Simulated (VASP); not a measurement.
# InAg3 (Pm-3m) in VASP: further runs, part 2 of 2

VASP 6.6.1. Earlier steps stand in the parts before.

## 3. Single point, PBEsol (18.78 Å³/atom)

This run uses another cell than the first one, of 18.78 Å³/atom.

Contents of INCAR:

```
SYSTEM = InAg3
ALGO     = Fast           ! electronic algorithm
EDIFF    = 1E-7           ! SCF threshold, eV
ENCUT    = 520            ! plane-wave cutoff, eV
GGA      = PS             ! functional
ISIF     = 2              ! what is computed and relaxed
ISMEAR   = 0              ! smearing method
LASPH    = .TRUE.         ! aspherical terms in the spheres
LCHARG   = .FALSE.        ! write CHGCAR
LREAL    = .FALSE.        ! projectors in reciprocal space
LWAVE    = .FALSE.        ! write WAVECAR
NBANDS   = 31             ! bands
NELM     = 60             ! most SCF steps
PREC     = Accurate       ! precision mode
SIGMA    = 0.1            ! smearing width, eV
```

Contents of KPOINTS:

```
k-points
0
G
  10 10 10
  0 0 0
```

Contents of POSCAR:

```
InAg3
1.0
    4.2193273094      0.0000000000      0.0000000000
    0.0000000000      4.2193273094      0.0000000000
    0.0000000000      0.0000000000      4.2193273094
In Ag
1 3
Direct
    0.0000000000      0.0000000000      0.0000000000
    0.0000000000      0.5000000000      0.5000000000
    0.5000000000      0.0000000000      0.5000000000
    0.5000000000      0.5000000000      0.0000000000
```

Potentials or basis: VASP PAW PBE potentials, release 64 (In_d, Ag).

Launch:

```console
cat potpaw_PBE.64/In_d/POTCAR potpaw_PBE.64/Ag/POTCAR > POTCAR
mpirun -np 1 vasp_std > vasp.out
```

OUTCAR:

```text
SYSTEM = InAg3
   EDIFF = 1E-7
   ENCUT = 520
   GGA = PS
   ISIF = 2
   ISMEAR = 0
   LASPH = .TRUE.
   LREAL = .FALSE.
   NELM = 60
   PREC = Accurate

 ion  position               nearest neighbor table
   1  0.000  0.000  0.000-   2 2.98   3 2.98   4 2.98   2 2.98   3 2.98   2 2.98   4 2.98   2 2.98
                             3 2.98   4 2.98   3 2.98   4 2.98
   2  0.000  0.500  0.500-   1 2.98   3 2.98   4 2.98   1 2.98   4 2.98   1 2.98   3 2.98   1 2.98
                             3 2.98   4 2.98   4 2.98   3 2.98
   3  0.500  0.000  0.500-   1 2.98   2 2.98   4 2.98   1 2.98   4 2.98   2 2.98   4 2.98   4 2.98
                             1 2.98   2 2.98   1 2.98   2 2.98
   4  0.500  0.500  0.000-   1 2.98   2 2.98   3 2.98   2 2.98   3 2.98   1 2.98   3 2.98   3 2.98
                             1 2.98   2 2.98   2 2.98   1 2.98

  LATTYP: Found a simple cubic cell.
 ALAT       =     4.2193273094

  Lattice vectors:

 A1 = (   4.2193273094,   0.0000000000,   0.0000000000)
 A2 = (   0.0000000000,   4.2193273094,   0.0000000000)
 A3 = (   0.0000000000,   0.0000000000,   4.2193273094)

Analysis of symmetry for initial positions (statically):
[... 181 lines left out ...]
 val. band max:        8.4419934411   @ k =   0.2000   0.1000   0.1000
 cond. band min:       8.4761550483   @ k =   0.5000   0.4000   0.4000
 fundamental gap:      0.0341616071
 Fermi energy:         8.4440482614

 k-point     1 :       0.0000    0.0000    0.0000
  band No.  band energies     occupation
      1      -6.1894      2.00000
      2      -6.1894      2.00000
      3      -6.1594      2.00000
      4      -6.1594      2.00000
      5      -6.1594      2.00000
      6      -0.6197      2.00000
[... 805 lines left out ...]
     30      16.7155      0.00000
     31      16.7386      0.00000

 [... further k-points ...]

------------------------ aborting loop because EDIFF is reached ----------------------------------------

  FORCE on cell =-STRESS in cart. coord.  units (eV):
  Direction    XX          YY          ZZ          XY          YZ          ZX
  --------------------------------------------------------------------------------------
  -------------------------------------------------------------------------------------
  Total       -2.4396302     -2.4396302     -2.4396302      0.0000000      0.0000000     -0.0000000
  in kB      -52.0361226    -52.0361226    -52.0361226      0.0000000      0.0000000     -0.0000000
  external PRESSURE =     -52.0361226 kB  Pullay stress =       0.0000000 kB

 VOLUME and BASIS-vectors are now :
 -----------------------------------------------------------------------------
  energy-cutoff  :      520.00
  volume of cell :       75.12
      direct lattice vectors                 reciprocal lattice vectors
     4.219327309  0.000000000  0.000000000     0.237004604  0.000000000  0.000000000
     0.000000000  4.219327309  0.000000000     0.000000000  0.237004604  0.000000000
     0.000000000  0.000000000  4.219327309     0.000000000  0.000000000  0.237004604

 POSITION                                       TOTAL-FORCE (eV/Angst)
 -----------------------------------------------------------------------------------
      0.00000      0.00000      0.00000         0.000000      0.000000      0.000000
      0.00000      2.10966      2.10966         0.000000      0.000000      0.000000
      2.10966      0.00000      2.10966         0.000000      0.000000      0.000000
      2.10966      2.10966      0.00000         0.000000      0.000000      0.000000
 -----------------------------------------------------------------------------------
    total drift:                                0.000000     -0.000000     -0.000000

  FREE ENERGIE OF THE ION-ELECTRON SYSTEM (eV)
  ---------------------------------------------------
  free  energy   TOTEN  =       -13.0868792428 eV

  energy  without entropy=      -13.0809483773  energy(sigma->0) =      -13.08391381
```

stdout:

```text
POSCAR found type information on POSCAR InAg
 POSCAR found :  2 types and       4 ions
 scaLAPACK will be used
 -----------------------------------------------------------------------------
|                                                                             |
|                                                                             |
|     You enforced a specific xc type in the INCAR file but a different       |
|     I HOPE YOU KNOW WHAT YOU ARE DOING!                                     |
|                                                                             |
 -----------------------------------------------------------------------------

 LDA part: xc-table for (Slater+PW92), standard interpolation
 POSCAR, INCAR and KPOINTS ok, starting setup
 FFT: planning ... GRIDC
 FFT: planning ... GRID_SOFT
 FFT: planning ... GRID
 WAVECAR not read
 entering main loop
WARNING in EDDRMM: call to ZHEGV failed, returncode =   8  4     31
WARNING in EDDRMM: call to ZHEGV failed, returncode =   8  4     31
WARNING in EDDRMM: call to ZHEGV failed, returncode =   8  4     29
WARNING in EDDRMM: call to ZHEGV failed, returncode =   6  3     30
WARNING in EDDRMM: call to ZHEGV failed, returncode =   8  4     30
```

Wall time 3.2 min (1 thread of Intel Xeon 8259CL, shared host); peak memory 0.25 GiB.

Results:

| Property | Result |
| --- | --- |
| Free energy | -13.0869 eV |
| Pressure | -5.2 GPa |
| Band gap on the k mesh | zero (bands 23 and 24 overlap by 4.89 eV) |

Caveat: the cell stands under tension; the PAW data sets were made with another functional, which shifts forces and pressure a little; spin-orbit coupling is left out, which moves the levels of the heavy elements.

## 4. Single point, PBEsol (19.49 Å³/atom)

This run uses another cell than the first one, of 19.49 Å³/atom.

Contents of INCAR:

```
PREC = Accurate
ENCUT = 520
EDIFF = 1E-6
ISMEAR = 0
SIGMA = 0.1
LREAL = False
LASPH = True
NELM = 100
ALGO = Fast
ISIF = 2
LWAVE = False
LCHARG = True
GGA = PS
LELF = True
LVHAR = True
NBANDS = 31
```

Contents of KPOINTS:

```
regular mesh
0
Gamma
  10 10 10
```

Contents of POSCAR:

```
InAg3
1.0
    4.2717466732      0.0000000000      0.0000000000
    0.0000000000      4.2717466732      0.0000000000
    0.0000000000      0.0000000000      4.2717466732
In Ag
1 3
Direct
    0.0000000000      0.0000000000      0.0000000000
    0.0000000000      0.5000000000      0.5000000000
    0.5000000000      0.0000000000      0.5000000000
    0.5000000000      0.5000000000      0.0000000000
```

Launch:

```console
cat potpaw_PBE.64/In_d/POTCAR potpaw_PBE.64/Ag/POTCAR > POTCAR
mpirun -np 1 vasp_std > vasp.out
```

Run time: 3.2 min. Hardware: 1 thread of Intel Xeon 8259CL, shared host; peak memory 0.26 GiB.

It converged, with:

```yaml
Free_energy: -12.9759 eV
Pressure: -7.4 GPa
Band_gap_on_the_k_mesh: zero (bands 23 and 24 overlap by 4.68 eV)
```

Levels at points of the mesh, in eV from the Fermi level:
| k point | band 21 | band 22 | band 23 | band 24 | band 25 | band 26 |
| --- | --- | --- | --- | --- | --- | --- |
| (0.00, 0.00, 0.00) | -3.23 | -0.10 | -0.10 | -0.10 | 2.43 | 4.28 |
| (0.50, 0.00, 0.00) | -3.74 | -3.23 | 2.92 | 3.03 | 3.03 | 4.11 |
| (0.50, 0.50, 0.00) | -3.09 | -2.39 | -1.71 | -1.71 | 5.13 | 5.19 |
| (0.50, 0.50, 0.50) | -2.04 | -2.04 | -2.04 | -0.76 | -0.59 | 1.63 |

Caveat: the cell stands under tension; the PAW data sets were made with another functional, which shifts forces and pressure a little; spin-orbit coupling is left out, which moves the levels of the heavy elements.

## 5. The runs side by side

```csv
cell,further INCAR settings,gap on the mesh (eV),pressure (GPa)
"a = 4.179 Å, 4 atoms",ALGO = Fast; EDIFF = 1e-06; NBANDS = 31,none,-2.9
"a = 4.219 Å, 4 atoms",ALGO = Fast; EDIFF = 1e-07; NBANDS = 31,none,-5.2
"a = 4.272 Å, 4 atoms",ALGO = Fast; EDIFF = 1e-06; NBANDS = 31,none,-7.4
```

Alike in all rows: task single point; level PBEsol; potentials or basis VASP PAW PBE potentials, release 64 (In_d, Ag); no spin polarisation; k mesh 10 × 10 × 10; cutoff (eV) 520; smearing gaussian 0.1 eV.

Caveats: the PAW data sets were made with another functional, which shifts forces and pressure a little; spin-orbit coupling is left out, which moves the levels of the heavy elements; the cell stands under tension (at least some runs).

Total energies depend on the potentials used, so only differences within one code and one set of settings carry meaning.
